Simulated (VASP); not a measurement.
# LaHg in VASP: single point with r2SCAN

Aim: the single point of LaHg with r2SCAN.

Program: VASP 6.6.1. These are calculated values, not measurements. Logs are shortened: lines on timing, memory, paths and dates and some standing lists are left out, and cuts for length are marked.

### 1 The cell of the first run

The typed cell holds 2 atoms: a = 3.892 Å, b = 3.892 Å, c = 3.892 Å, α = 90.00°, β = 90.00°, γ = 90.00°.

### 2 Single point, r2SCAN

The input, POSCAR:

```
LaHg
1.0
    3.8916356506      0.0000305758      0.0000414219
    0.0000305758      3.8915650653      0.0000236059
    0.0000414219      0.0000236059      3.8915935727
La Hg
1 1
Direct
    0.4990289740      0.5019796714      0.5058256695
   -0.0009915940      0.0019681586      0.0058100305
```

The input, INCAR.step1:

```
ALGO = Normal
EDIFF = 1E-4
ENCUT = 520
GGA = PE
ISMEAR = -1
LASPH = T
LCHARG = F
LREAL = F
LWAVE = T
NBANDS = 18
NELM = 100
PREC = Accurate
SIGMA = 0.05
```

The input, INCAR.step2:

```
ALGO = Normal
EDIFF = 1E-7
ENCUT = 520
ISIF = 2
ISMEAR = -1
ISTART = 1
LASPH = T
LCHARG = T
LELF = T
LMIXTAU = T
LREAL = F
LVHAR = T
LWAVE = F
METAGGA = R2SCAN
NBANDS = 18
NELM = 100
PREC = Accurate
SIGMA = 0.05
```

The input, KPOINTS:

```
k-points
0
Gamma
  6 6 6
```

Potentials or basis: VASP PAW PBE potentials, release 64 (La, Hg).

Command:

```sh
> cat potpaw_PBE.64/La/POTCAR potpaw_PBE.64/Hg/POTCAR > POTCAR
> cp INCAR.step1 INCAR
> mpirun -np 1 vasp_std > vasp.out
> cp INCAR.step2 INCAR
> mpirun -np 1 vasp_std > vasp.out
```

OUTCAR:

```text
EDIFF = 1E-7
   ENCUT = 520
   ISIF = 2
   ISMEAR = -1
   ISTART = 1
   LASPH = T
   LREAL = F
   METAGGA = R2SCAN
   NELM = 100
   PREC = Accurate

 ion  position               nearest neighbor table
   1  0.499  0.502  0.506-   2 3.37   2 3.37   2 3.37   2 3.37   2 3.37   2 3.37   2 3.37   2 3.37

   2  0.999  0.002  0.006-   1 3.37   1 3.37   1 3.37   1 3.37   1 3.37   1 3.37   1 3.37   1 3.37

  LATTYP: Found a simple monoclinic cell.
 ALAT       =     3.8915650655
 B/A-ratio  =     1.0000073255
 C/A-ratio  =     1.4142152765
 COS(beta)  =    -0.7070948126

  Lattice vectors:

 A1 = (   0.0000305758,   3.8915650653,   0.0000236059)
 A2 = (   0.0000414219,   0.0000236059,   3.8915935727)
 A3 = (   3.8916050748,  -3.8915344895,   0.0000178160)

Analysis of symmetry for initial positions (statically):
=====================================================================
 Subroutine PRICEL returns:
 Original cell was already a primitive cell.

 Routine SETGRP: Setting up the symmetry group for a
 simple monoclinic supercell.

 Subroutine GETGRP returns: Found  1 space group operations
 (whereof  1 operations were pure point group operations)
 out of a pool of  4 trial point group operations.

The static configuration has the point symmetry C_1 .

Analysis of symmetry for dynamics (positions and initial velocities):
=====================================================================
 Subroutine PRICEL returns:
 Original cell was already a primitive cell.

 Routine SETGRP: Setting up the symmetry group for a
 simple monoclinic supercell.

 Subroutine GETGRP returns: Found  1 space group operations
 (whereof  1 operations were pure point group operations)
 out of a pool of  4 trial point group operations.

The dynamic configuration has the point symmetry C_1 .

 Subroutine INISYM returns: Found  1 space group operations
 (whereof  1 operations are pure point group operations),
 and found     1 'primitive' translations

----------------------------------------------------------------------------------------

                                     Primitive cell

  volume of cell :      58.9364

  direct lattice vectors                    reciprocal lattice vectors
     3.891635651  0.000030576  0.000041422     0.256961363 -0.000002019 -0.000002735
     0.000030576  3.891565065  0.000023606    -0.000002019  0.256966024 -0.000001559
     0.000041422  0.000023606  3.891593573    -0.000002735 -0.000001559  0.256964141

  length of vectors
     3.891635651  3.891565065  3.891593573     0.256961363  0.256966024  0.256964141

  position of ions in fractional coordinates (direct lattice)
     0.499028974  0.501979671  0.505825669
     0.999008406  0.001968159  0.005810031

  ion indices of the primitive-cell ions
   primitive index   ion index
                 1           1
                 2           2

----------------------------------------------------------------------------------------

 KPOINTS: k-points

Automatic generation of k-mesh.
 Grid dimensions read from file:
 generate k-points for:    6    6    6

 Generating k-lattice:

  Cartesian coordinates                     Fractional coordinates (reciprocal lattice)
     0.042826894 -0.000000336 -0.000000456     0.166666667  0.000000000 -0.000000000
    -0.000000336  0.042827671 -0.000000260    -0.000000000  0.166666667  0.000000000
    -0.000000456 -0.000000260  0.042827357     0.000000000  0.000000000  0.166666667

  Length of vectors
     0.042826894  0.042827671  0.042827357

  Shift w.r.t. Gamma in fractional coordinates (k-lattice)
     0.000000000  0.000000000  0.000000000

 Subroutine IBZKPT returns following result:
 ===========================================

 Found    112 irreducible k-points:

 Following reciprocal coordinates:
            Coordinates               Weight
  0.000000  0.000000  0.000000      1.000000
  0.166667  0.000000  0.000000      2.000000
  0.333333  0.000000  0.000000      2.000000
  0.500000  0.000000  0.000000      1.000000
 -0.000000  0.166667  0.000000      2.000000
  0.166667  0.166667  0.000000      2.000000
[... 16 lines left out ...]
  0.333333  0.000000  0.166667      2.000000
  0.500000  0.000000  0.166667      2.000000
 [... further k-points ...]
   k-points           NKPTS =    112   k-points in BZ     NKDIM =    112   number of bands    NBANDS=     18
   number of dos      NEDOS =    301   number of ions     NIONS =      2
   total plane-waves  NPLWV =  27000
   dimension x,y,z NGX =    30 NGY =   30 NGZ =   30
   dimension x,y,z NGXF=    60 NGYF=   60 NGZF=   60
   ions per type =               1   1
   NGX,Y,Z   is equivalent  to a cutoff of  12.82, 12.82, 12.82 a.u.
   NGXF,Y,Z  is equivalent  to a cutoff of  25.63, 25.63, 25.63 a.u.
 SYSTEM =  unknown system
   PREC   = accura    normal or accurate (medium, high low for compatibility)
   ISTART =      1    job   : 0-new  1-cont  2-samecut
   ICHARG =      0    charge: 1-file 2-atom 10-const
   ISPIN  =      1    spin polarized calculation?
   LNONCOLLINEAR =      F non collinear calculations
   LSORBIT =      F    spin-orbit coupling
   LASPH  =      T    aspherical Exc in radial PAW
   ENCUT  =  520.0 eV  38.22 Ry    6.18 a.u.   7.24  7.24  7.24*2*pi/ulx,y,z
   NELM   =    100;   NELMIN=  2; NELMDL=  0     # of ELM steps
   EDIFF  = 0.1E-06   stopping-criterion for ELM
   LREAL  =      F    real-space projection
   EDIFFG = 0.1E-05   stopping-criterion for IOM
   NSW    =      0    number of steps for IOM
   IBRION =     -1    ionic relax: 0-MD 1-quasi-New 2-CG
   NFREE  =      0    steps in history (QN), initial steepest desc. (CG)
   ISIF   =      2    stress and relaxation
   ISYM   =      2    0-nonsym 1-usesym 2-fastsym
   POTIM  = 0.5000    time-step for ionic-motion
   TEBEG  =    0.0;   TEEND  =   0.0 temperature during run
   PSTRESS=    0.0 pullay stress
   NELECT =      23.0000    total number of electrons
   NUPDOWN=      -1.0000    fix difference up-down
   EMIN   =  10.00;   EMAX   =-10.00  energy-range for DOS
   EFERMI =   0.00;   METHOD = LEGACY
   ISMEAR =    -1;   SIGMA  =   0.05  broadening in eV -4-tet -1-fermi 0-gaus
   EFERMI_NEDOS =   21; number of points for ismear=-14 and -15
   IALGO  =     38    algorithm
   IMIX   =      4    mixing-type and parameters
     AMIX     =   0.40;   BMIX     =  1.00
     AMIX_MAG =   1.60;   BMIX_MAG =  1.00
  volume/ion in A,a.u.               =      29.47       198.86
  Fermi-wavevector in a.u.,A,eV,Ry     =   1.196344  2.260763 19.473193  1.431239
  Thomas-Fermi vector in A             =   2.332287
   LORBIT       =      0    0 simple, 1 ext, 2 COOP (PROOUT), +10 PAW based schemes
   METAGGA = R2SCAN    functional components
   LHFCALC =     F    Hartree Fock is set to
   AEXX    =    0.0000 exact exchange contribution
   IVDW    =     0    specifies the selected vdW correction
   LEPSILON=     F    determine dielectric tensor
   LRPA    =     F    only Hartree local field effects (RPA)
 non-spin polarized calculation
  energy-cutoff  :      520.00
  volume of cell :       58.94
 maximum number of plane-waves:      1622
 NGX is ok and might be reduce to    30
   NGX = 15   NGY = 15   NGZ = 15

 number of electron      22.9999999 magnetization

 Free energy of the ion-electron system (eV)
  ---------------------------------------------------
  ext. energy  EPLUGINS =         0.00000000
  ---------------------------------------------------
  free energy    TOTEN  =       -80.28655893 eV

  energy without entropy =      -80.26512269  energy(sigma->0) =      -80.27584081

 E-fermi :   6.5822     XC(G=0): -10.8860

 val. band max:        6.5666146601   @ k =   0.0000   0.0000   0.0000
 cond. band min:       6.6247679485   @ k =  -0.1667   0.3333  -0.1667
 fundamental gap:      0.0581532884
 Fermi energy:         6.5822469416

 k-point     1 :       0.0000    0.0000    0.0000
  band No.  band energies     occupation
      1     -27.9567      2.00000
      2     -10.9777      2.00000
      3     -10.9776      2.00000
      4     -10.9776      2.00000
      5      -1.4307      2.00000
      6      -1.4306      2.00000
[... 10 lines left out ...]
     17       8.3010      0.00000
     18       8.3010      0.00000

 k-point     2 :       0.1667    0.0000    0.0000
  band No.  band energies     occupation
      1     -27.9452      2.00000
      2     -11.1434      2.00000
      3     -10.9677      2.00000
      4     -10.9677      2.00000
      5      -1.4041      2.00000
      6      -1.3112      2.00000
[... 10 lines left out ...]
     17       8.3284      0.00000
     18       8.3285      0.00000

 k-point     3 :       0.3333    0.0000    0.0000
  band No.  band energies     occupation
      1     -27.9220      2.00000
      2     -11.4543      2.00000
      3     -10.9478      2.00000
      4     -10.9478      2.00000
      5      -1.3500      2.00000
      6      -1.0829      2.00000
[... 10 lines left out ...]
     17       8.3888      0.00000
     18       8.3888      0.00000

 k-point     4 :       0.5000    0.0000    0.0000
  band No.  band energies     occupation
      1     -27.9104      2.00000
      2     -11.6008      2.00000
      3     -10.9378      2.00000
      4     -10.9378      2.00000
      5      -1.3225      2.00000
      6      -1.0247      2.00000
[... 375 lines left out ...]
      4     -10.9558      2.00000
      5      -1.3447      2.00000
      6      -1.2377      2.00000
[... 10 lines left out ...]
     17       8.3535      0.00000
     18       8.3606      0.00000

 k-point    23 :       0.3333    0.0000    0.1667
  band No.  band energies     occupation
      1     -27.9113      2.00000
      2     -11.4263      2.00000
      3     -11.0908      2.00000
      4     -10.9319      2.00000
      5      -1.2992      2.00000
      6      -1.1081      2.00000
[... 10 lines left out ...]
     17       8.4112      0.00000
     18       8.4163      0.00000

 k-point    24 :       0.5000    0.0000    0.1667
  band No.  band energies     occupation
      1     -27.8999      2.00000
      2     -11.5666      2.00000
      3     -11.0747      2.00000
      4     -10.9199      2.00000
      5      -1.2807      2.00000
      6      -1.1210      2.00000
[... 10 lines left out ...]
     17       8.4223      0.00000
     18       8.4466      0.00000

 [... further k-points ...]

------------------------ aborting loop because EDIFF is reached ----------------------------------------

  FORCE on cell =-STRESS in cart. coord.  units (eV):
  Direction    XX          YY          ZZ          XY          YZ          ZX
  --------------------------------------------------------------------------------------
  -------------------------------------------------------------------------------------
  Total       -0.0058007     -0.0056458     -0.0054155     -0.0000753     -0.0001023     -0.0001734
  in kB       -0.1576919     -0.1534814     -0.1472189     -0.0020468     -0.0027814     -0.0047134
  external PRESSURE =      -0.1527974 kB  Pullay stress =       0.0000000 kB

 VOLUME and BASIS-vectors are now :
 -----------------------------------------------------------------------------
  energy-cutoff  :      520.00
  volume of cell :       58.94
      direct lattice vectors                 reciprocal lattice vectors
     3.891635651  0.000030576  0.000041422     0.256961363 -0.000002019 -0.000002735
     0.000030576  3.891565065  0.000023606    -0.000002019  0.256966024 -0.000001559
     0.000041422  0.000023606  3.891593573    -0.000002735 -0.000001559  0.256964141

 POSITION                                       TOTAL-FORCE (eV/Angst)
 -----------------------------------------------------------------------------------
      1.94208      1.95351      1.96850        -0.000211     -0.000590     -0.000878
      3.88778      0.00769      0.02265         0.000211      0.000590      0.000878
 -----------------------------------------------------------------------------------
    total drift:                               -0.000232     -0.000850     -0.001353

  FREE ENERGIE OF THE ION-ELECTRON SYSTEM (eV)
  ---------------------------------------------------
  free  energy   TOTEN  =       -80.2865589250 eV

  energy  without entropy=      -80.2651226869  energy(sigma->0) =      -80.27584081
```

Wall time 5.6 min (1 thread of Intel Xeon Platinum 8488C (Sapphire Rapids), shared host); peak memory 0.29 GiB.

What came out:

```
Free energy            : -80.2866 eV
Pressure               : 0.0 GPa
Band gap on the k mesh : zero (an odd number of electrons rules out a gap without spin polarisation)
```

Levels at points of the mesh, in eV from the Fermi level:
```
           k point  band 10  band 11  band 12  band 13  band 14  band 15
(0.00, 0.00, 0.00)    -7.38    -0.02    -0.02     1.57     1.57     1.57
(0.50, 0.00, 0.00)    -4.85    -2.85    -0.08     0.89     0.89     1.62
(0.00, 0.50, 0.00)    -4.85    -2.85    -0.08     0.89     0.89     1.62
(0.50, 0.50, 0.00)    -5.11     0.06     0.06     0.66     1.60     1.69
(0.00, 0.00, 0.50)    -4.85    -2.85    -0.08     0.89     0.89     1.62
(0.50, 0.00, 0.50)    -5.11     0.06     0.06     0.66     1.60     1.69
(0.00, 0.50, 0.50)    -5.11     0.06     0.06     0.66     1.60     1.69
(0.50, 0.50, 0.50)    -3.03    -2.29    -2.29    -2.29     1.75     1.75
```

Caveat: the PAW data sets were made with another functional, which shifts forces and pressure a little; spin-orbit coupling is left out, which moves the levels of the heavy elements.

The gap in the log of VASP goes by the Fermi energy; the results here count the filled bands.